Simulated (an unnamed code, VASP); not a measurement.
# GaAsO4 (P3_121): VASP beside the unnamed code, part 2 of 2

Aim: how closely do two programs agree when they are given the same cell, functional and k mesh? The cell is taken from a series of runs on this material, whose earlier steps may have relaxed, scaled, displaced or heated it; both programs get it as it stands.

VASP 6.6.1 and the unnamed code.

So far: Starting point; the unnamed code: relaxation of cell and atoms, PBEsol.

## (3) VASP: relaxation of cell and atoms, PBEsol

Level of this step: PBEsol; plane waves and PAW (Ga_d, As, O) (VASP).

The same cell, functional, mesh and smearing now go to VASP, with its own data sets.

Lines of VASP's logs that name or quote its potential files are left out.

Contents of INCAR:

```
SYSTEM = GaAsO4
PREC = Accurate
ENCUT = 600
EDIFF = 1E-07
NELM = 120
ISMEAR = -1
SIGMA = 0.01
LREAL = .FALSE.
ALGO = Normal
GGA = PS
NBANDS = 81
LORBIT = 11
LWAVE = .FALSE.
LCHARG = .FALSE.
ISIF = 3
IBRION = 2
NSW = 80
EDIFFG = -0.005
LASPH = .TRUE.
GGA_COMPAT = .FALSE.
NELMIN = 4
EFERMI = MIDGAP
KPAR = 4
```

Contents of POSCAR:

```
GaAsO4
1.0
    4.9859030000      0.0000000000      0.0000000000
   -2.4929510000      4.3179190000      0.0000000000
    0.0000000000      0.0000000000     11.4626590000
Ga As O
3 3 12
Direct
    0.4484862622      0.0000000000      0.3333333043
    0.0000000145      0.4484861805      0.6666666957
    0.5515137234      0.5515138195      0.0000000000
    0.4467040374      0.0000000000      0.8333333479
    0.9999998723      0.4467040720      0.1666666521
    0.5532958898      0.5532959280      0.5000000436
    0.2990098870      0.3951651247      0.1290484171
    0.6048345568      0.9038446529      0.4623818086
    0.0961550392      0.7009899908      0.7957151129
    0.9038448416      0.6048348753      0.5376182786
    0.7009899694      0.0961551155      0.2042848871
    0.3951651890      0.2990100092      0.8709515829
    0.3960673809      0.3207088878      0.3823645107
    0.6792910143      0.0753585234      0.7156979022
    0.9246412884      0.6039323572      0.0490312065
    0.0753584416      0.6792908806      0.2843021850
    0.6039321897      0.9246412450      0.9509688808
    0.3207089365      0.3960674112      0.6176354893
```

Contents of KPOINTS:

```
Automatic mesh
0
Gamma
6 6 3
0 0 0
```

The projector-augmented-wave data sets are Ga_d, As and O (PBE family, release 64).

On the command line:

```console
> mpirun -np 4 vasp_std
```

Numbers of over 12 decimals in the logs are rounded to 6 here.

The program printed:

```text
[banner, memory and clock lines left out]
running    4 mpi-ranks, on    1 nodes
 distrk:  each k-point on    1 cores,    4 groups
 distr:  one band on    1 cores,    1 groups

 POSCAR found type information on POSCAR GaAsO
 POSCAR found :  3 types and      18 ions
|                                                                             |
|               ----> ADVICE to this user running VASP <----                  |
|                                                                             |
|     You have a (more or less) 'large supercell' and for larger cells it     |
|     might be more efficient to use real-space projection operators.         |
|     Therefore, try LREAL= Auto in the INCAR file.                           |
|     Mind: For very accurate calculation, you might also keep the            |
|     reciprocal projection scheme (i.e. LREAL=.FALSE.).                      |
|                                                                             |

|                                                                             |
|               ----> ADVICE to this user running VASP <----                  |
|                                                                             |
|     You enforced a specific xc type in the INCAR file but a different       |
|     [... a line on the potential file left out ...]
|     I HOPE YOU KNOW WHAT YOU ARE DOING!                                     |
|                                                                             |

 LDA part: xc-table for (Slater+PW92), standard interpolation
 POSCAR, INCAR and KPOINTS ok, starting setup
 FFT: planning ... GRIDC
 FFT: planning ... GRID_SOFT
 FFT: planning ... GRID
 WAVECAR not read
 entering main loop
       N       E                     dE             d eps       ncg     rms          rms(c)
DAV:   1     0.188338224935E+04    0.18834E+04   -0.60276E+04  3368   0.226E+03
DAV:   2     0.286621075544E+03   -0.15968E+04   -0.14627E+04  3098   0.727E+02
DAV:   3    -0.974559379544E+02   -0.38408E+03   -0.37172E+03  3282   0.250E+02
DAV:   4    -0.130173302716E+03   -0.32717E+02   -0.32236E+02  3604   0.800E+01
DAV:   5    -0.131478169355E+03   -0.13049E+01   -0.12994E+01  3856   0.152E+01    0.269E+01
DAV:   6    -0.114819315293E+03    0.16659E+02   -0.57589E+01  4724   0.516E+01    0.103E+01
DAV:   7    -0.114988544455E+03   -0.16923E+00   -0.61733E+00  3197   0.911E+00    0.532E+00
DAV:   8    -0.114827818964E+03    0.16073E+00   -0.58674E-01  4196   0.366E+00    0.140E+00
DAV:   9    -0.114801774378E+03    0.26045E-01   -0.10864E-01  4706   0.263E+00    0.213E-01
DAV:  10    -0.114803611775E+03   -0.18374E-02   -0.13449E-02  3299   0.698E-01    0.968E-02
DAV:  11    -0.114804224892E+03   -0.61312E-03   -0.13207E-03  3784   0.211E-01    0.243E-02
DAV:  12    -0.114804264802E+03   -0.39910E-04   -0.11406E-04  3577   0.794E-02    0.108E-02
DAV:  13    -0.114804275050E+03   -0.10248E-04   -0.18946E-05  3980   0.200E-02    0.425E-03
DAV:  14    -0.114804276767E+03   -0.17175E-05   -0.29422E-06  3938   0.796E-03    0.203E-03
DAV:  15    -0.114804276755E+03    0.12431E-07   -0.43442E-07  3020   0.462E-03
   1 F= -.11480428E+03 E0= -.11480428E+03  d E =-.114804E+03
[... from here on, the cycles between the ionic steps are left out ...]
   2 F= -.11470586E+03 E0= -.11470586E+03  d E =0.984168E-01
   5 F= -.11485263E+03 E0= -.11485263E+03  d E =-.122904E-02
   6 F= -.11485371E+03 E0= -.11485371E+03  d E =-.231596E-02
   7 F= -.11485378E+03 E0= -.11485378E+03  d E =-.237891E-02
   8 F= -.11485295E+03 E0= -.11485295E+03  d E =0.829113E-03
   9 F= -.11485393E+03 E0= -.11485393E+03  d E =-.154347E-03
  10 F= -.11485396E+03 E0= -.11485396E+03  d E =-.262069E-04
  11 F= -.11485397E+03 E0= -.11485397E+03  d E =-.421296E-04
  12 F= -.11485400E+03 E0= -.11485400E+03  d E =-.258754E-04
  13 F= -.11485401E+03 E0= -.11485401E+03  d E =-.377068E-04
 curvature:  -1.33 expect dE=-0.516E-04 dE for cont linesearch -0.336E-07
 trial: gam= 1.17479 g(F)=  0.302E-04 g(S)=  0.852E-05 ort = 0.102E-05 (trialstep = 0.526E+00)
 search vector abs. value=  0.982E-04
 bond charge predicted
       N       E                     dE             d eps       ncg     rms          rms(c)
DAV:   1    -0.114854029877E+03   -0.18161E-04   -0.55377E-03  2754   0.325E-01    0.390E-02
DAV:   2    -0.114854025716E+03    0.41613E-05   -0.23807E-04  3664   0.970E-02    0.185E-02
DAV:   3    -0.114854019955E+03    0.57610E-05   -0.20379E-05  3770   0.233E-02    0.706E-03
DAV:   4    -0.114854019028E+03    0.92715E-06   -0.27658E-06  4235   0.122E-02    0.243E-03
DAV:   5    -0.114854019101E+03   -0.73162E-07   -0.92330E-07  3200   0.494E-03
  14 F= -.11485402E+03 E0= -.11485402E+03  d E =-.736947E-05
 trial-energy change:   -0.000007  1 .order   -0.000008   -0.000021    0.000006
 step:   0.4144(harm=  0.4144)  dis= 0.00019  next Energy=  -114.854020 (dE=-0.827E-05)
 reached required accuracy - stopping structural energy minimisation
```

OUTCAR, selected parts (step 3):

```text
ion  position               nearest neighbor table
   1  0.448  0.000  0.333-  13 1.83  16 1.83  11 1.84   8 1.84
   2  0.000  0.448  0.667-  18 1.83  14 1.83   9 1.84  10 1.84
   3  0.552  0.552  0.000-  17 1.83  15 1.83  12 1.84   7 1.84
   4  0.447  0.000  0.833-  12 1.69   9 1.69  14 1.69  17 1.69
   5  1.000  0.447  0.167-  11 1.69   7 1.69  15 1.69  16 1.69
   6  0.553  0.553  0.500-   8 1.69  10 1.69  18 1.69  13 1.69
   7  0.299  0.395  0.129-   5 1.69   3 1.84
   8  0.605  0.904  0.462-   6 1.69   1 1.84
   9  0.096  0.701  0.796-   4 1.69   2 1.84
  10  0.904  0.605  0.538-   6 1.69   2 1.84
  11  0.701  0.096  0.204-   5 1.69   1 1.84
  12  0.395  0.299  0.871-   4 1.69   3 1.84
  13  0.396  0.321  0.382-   6 1.69   1 1.83
  14  0.679  0.075  0.716-   4 1.69   2 1.83
  15  0.925  0.604  0.049-   5 1.69   3 1.83
  16  0.075  0.679  0.284-   5 1.69   1 1.83
  17  0.604  0.925  0.951-   4 1.69   3 1.83
  18  0.321  0.396  0.618-   6 1.69   2 1.83

  LATTYP: Found a hexagonal cell.
 ALAT       =     4.9859030000
 C/A-ratio  =     2.2990136391

 Subroutine GETGRP returns: Found  6 space group operations
 (whereof  2 operations were pure point group operations)

The static configuration has the point symmetry C_2 .
 The point group associated with its full space group is D_3 .

 Found     17 irreducible k-points:

   k-points           NKPTS =     17   k-points in BZ     NKDIM =     17   number of bands    NBANDS=     81

   dimension x,y,z NGX =    40 NGY =   40 NGZ =   96
   dimension x,y,z NGXF=    80 NGYF=   80 NGZF=  192

   ENCUT  =  600.0 eV  44.10 Ry    6.64 a.u.   9.96  9.96 22.89*2*pi/ulx,y,z

   NELECT =     126.0000    total number of electrons

 k-points in reciprocal lattice and weights: Automatic mesh
   0.00000000  0.00000000  0.00000000       0.009
   0.16666667 -0.00000000  0.00000000       0.056
   0.33333333 -0.00000000  0.00000000       0.056
   0.50000000 -0.00000000  0.00000000       0.028
   0.16666667  0.16666667  0.00000000       0.056
   0.33333333  0.16666667  0.00000000       0.111
   0.33333333  0.33333333  0.00000000       0.019
   0.00000000  0.00000000  0.33333333       0.019
   0.16666667 -0.00000000  0.33333333       0.056
[...]
-0.16666667  0.50000000  0.33333333       0.111
   0.33333333  0.33333333  0.33333333       0.037

 average (electrostatic) potential at core
       1 -67.3686       2 -67.3686       3 -67.3687       4 -54.0267       5 -54.0267
       6 -54.0267       7 -73.2486       8 -73.2486       9 -73.2486      10 -73.2486
      11 -73.2486      12 -73.2486      13 -73.2384      14 -73.2384      15 -73.2384
      16 -73.2384      17 -73.2384      18 -73.2384

 E-fermi :   1.7642

 k-point     1 :       0.0000    0.0000    0.0000
  band No.  band energies     occupation
    ...
     59      -0.2590      2.00000
     60      -0.2498      2.00000
     61       0.0248      2.00000
     62       0.1086      2.00000
     63       0.1086      2.00000
     64       3.3563      0.00000
     65       5.1420      0.00000
     66       5.1420      0.00000
     67       7.3434      0.00000
     68       7.3434      0.00000
    ...

 k-point     2 :       0.1667   -0.0000    0.0000
  band No.  band energies     occupation
    ...
     59      -0.2279      2.00000
     60      -0.1840      2.00000
     61       0.0155      2.00000
     62       0.0870      2.00000
     63       0.1255      2.00000
     64       3.8011      0.00000
     65       5.1959      0.00000
     66       5.3384      0.00000
     67       7.2279      0.00000
     68       7.2741      0.00000
    ...

 k-point     3 :       0.3333   -0.0000    0.0000
  band No.  band energies     occupation
    ...
     59      -0.1743      2.00000
     60      -0.0886      2.00000
     61       0.0500      2.00000
     62       0.1042      2.00000
     63       0.1476      2.00000
     64       4.6599      0.00000
     65       5.3267      0.00000
     66       5.7584      0.00000
     67       6.9258      0.00000
     68       7.0842      0.00000
    ...

  Total       -0.0277807     -0.0277807      0.0167400     -0.0000000      0.0000000     -0.0000000
  in kB       -0.1791936     -0.1791937      0.1079776     -0.0000000      0.0000000     -0.0000000
  external PRESSURE =      -0.0834699 kB  Pullay stress =       0.0000000 kB

  energy-cutoff  :      600.00
  volume of cell :      248.39
      direct lattice vectors                 reciprocal lattice vectors
     4.997200366  0.000000001  0.000000000     0.200112048  0.115534712 -0.000000000
    -2.498599681  4.327702807 -0.000000000    -0.000000000  0.231069471 -0.000000000
     0.000000000  0.000000000 11.485435032    -0.000000000 -0.000000000  0.087066793

 POSITION                                       TOTAL-FORCE (eV/Angst)
 -----------------------------------------------------------------------------------
      2.24980      0.00000      3.82848        -0.004324     -0.000000      0.000000
     -1.12490      1.94839      7.65696         0.002162     -0.003745      0.000000
      1.37370      2.37932      0.00000         0.002162      0.003745     -0.000000
      2.23920      0.00000      9.57120        -0.004201     -0.000000      0.000000
      3.87760      1.93920      1.91424         0.002101     -0.003638      0.000000
      1.37900      2.38850      5.74272         0.002101      0.003638      0.000000
      0.51404      1.70516      1.48362        -0.001666      0.001909      0.001510
      0.76487      3.92029      5.31210        -0.000820     -0.002397      0.001510
     -1.27890      3.02995      9.14058         0.002486      0.000489      0.001510
      3.01264      2.62254      6.17333        -0.001666     -0.001909     -0.001510
      3.26347      0.40741      2.34485        -0.000820      0.002397     -0.001510
      1.21970      1.29775     10.00181         0.002486     -0.000489     -0.001510
      1.17402      1.38118      4.37752        -0.000167     -0.001426     -0.003980
      3.21405      0.32615      8.20600         0.001319      0.000569     -0.003980
      3.10772      2.62038      0.54904        -0.001152      0.000857     -0.003980
     -1.32458      2.94652      3.27944        -0.000167      0.001426      0.003980
      0.71545      4.00156     10.93640         0.001319     -0.000569      0.003980
      0.60912      1.70732      7.10792        -0.001152     -0.000857      0.003980
 -----------------------------------------------------------------------------------
    total drift:                                0.004697      0.008144     -0.004219

  FREE ENERGIE OF THE ION-ELECTRON SYSTEM (eV)
  ---------------------------------------------------
  free  energy   TOTEN  =      -114.8540191008 eV

  energy  without entropy=     -114.8540191008  energy(sigma->0) =     -114.85401910

 reached required accuracy - stopping structural energy minimisation

 total charge
# of ion       s       p       d       tot
------------------------------------------
    1        0.706   0.836  10.278  11.821
    2        0.706   0.836  10.278  11.821
    3        0.706   0.836  10.278  11.821
    4        1.081   1.441   0.423   2.945
    5        1.081   1.441   0.423   2.945
    6        1.081   1.441   0.423   2.945
    7        1.560   3.488   0.000   5.048
    8        1.560   3.488   0.000   5.048
    9        1.560   3.488   0.000   5.048
   10        1.560   3.488   0.000   5.048
   11        1.560   3.488   0.000   5.048
   12        1.560   3.488   0.000   5.048
   13        1.560   3.489   0.000   5.049
   14        1.560   3.489   0.000   5.049
   15        1.560   3.489   0.000   5.049
   16        1.560   3.489   0.000   5.049
   17        1.560   3.489   0.000   5.049
   18        1.560   3.489   0.000   5.049
--------------------------------------------------
tot         24.081  48.693  32.103 104.877

[... 3 further parts left out ...]
```

The run keeps the 6 symmetry operations of its start, so it cannot find a distortion of lower symmetry.

## (4) Comparison

Known differences besides the potentials themselves: the data sets hold 156 valence electrons in the unnamed code (on its default PAW (the set named soft_2) files) and 126 in VASP; the cutoff is 420 eV in the unnamed code and 600 eV in VASP; the unnamed code makes its cores anew for this functional, VASP keeps those of its PBE data sets; the unnamed code adds a Pulay correction to the stress that steers its cell, VASP none. Total energies have different zeros and are not compared.

The two programs side by side:

```
                                         quantity  unnamed   VASP  difference
                                      volume (Å³)  248.87  248.39     +0.20 %
edge a after relaxation, in the typed setting (Å)   5.005   4.997     +0.16 %
edge c after relaxation, in the typed setting (Å)  11.471  11.485     -0.13 %
```

## (5) Outcome

| Quantity | Value |
| --- | --- |
| difference in volume (relaxation of cell and atoms, PBEsol) | 0.20 % |

What this shows: The difference in volume is 0.20 % (relaxation of cell and atoms, PBEsol), within the 1.2 % picked in this series as the mark of a large difference, as far as the stopping tolerances let one tell. The data sets hold unlike numbers of valence electrons (156 in the unnamed code and 126 in VASP), so part of the differences may come from the potentials. How closely two codes agree says nothing of how well the functional describes the real material.

[Lines on the potential files, build, host, timing and source positions are cut from VASP's logs without a mark.]

[Logs are printed without paths, hosts, clocks, repeated set-up lines and the standing remarks that a program may print on its own settings, such as how far it seeks lower states.]

[Hosts, paths, dates, database ids (printed as entryN), source tags and the programs' standing remarks are cut or masked in the printed files.]

[VASP runs that did not converge can be left out without a line of their own.]
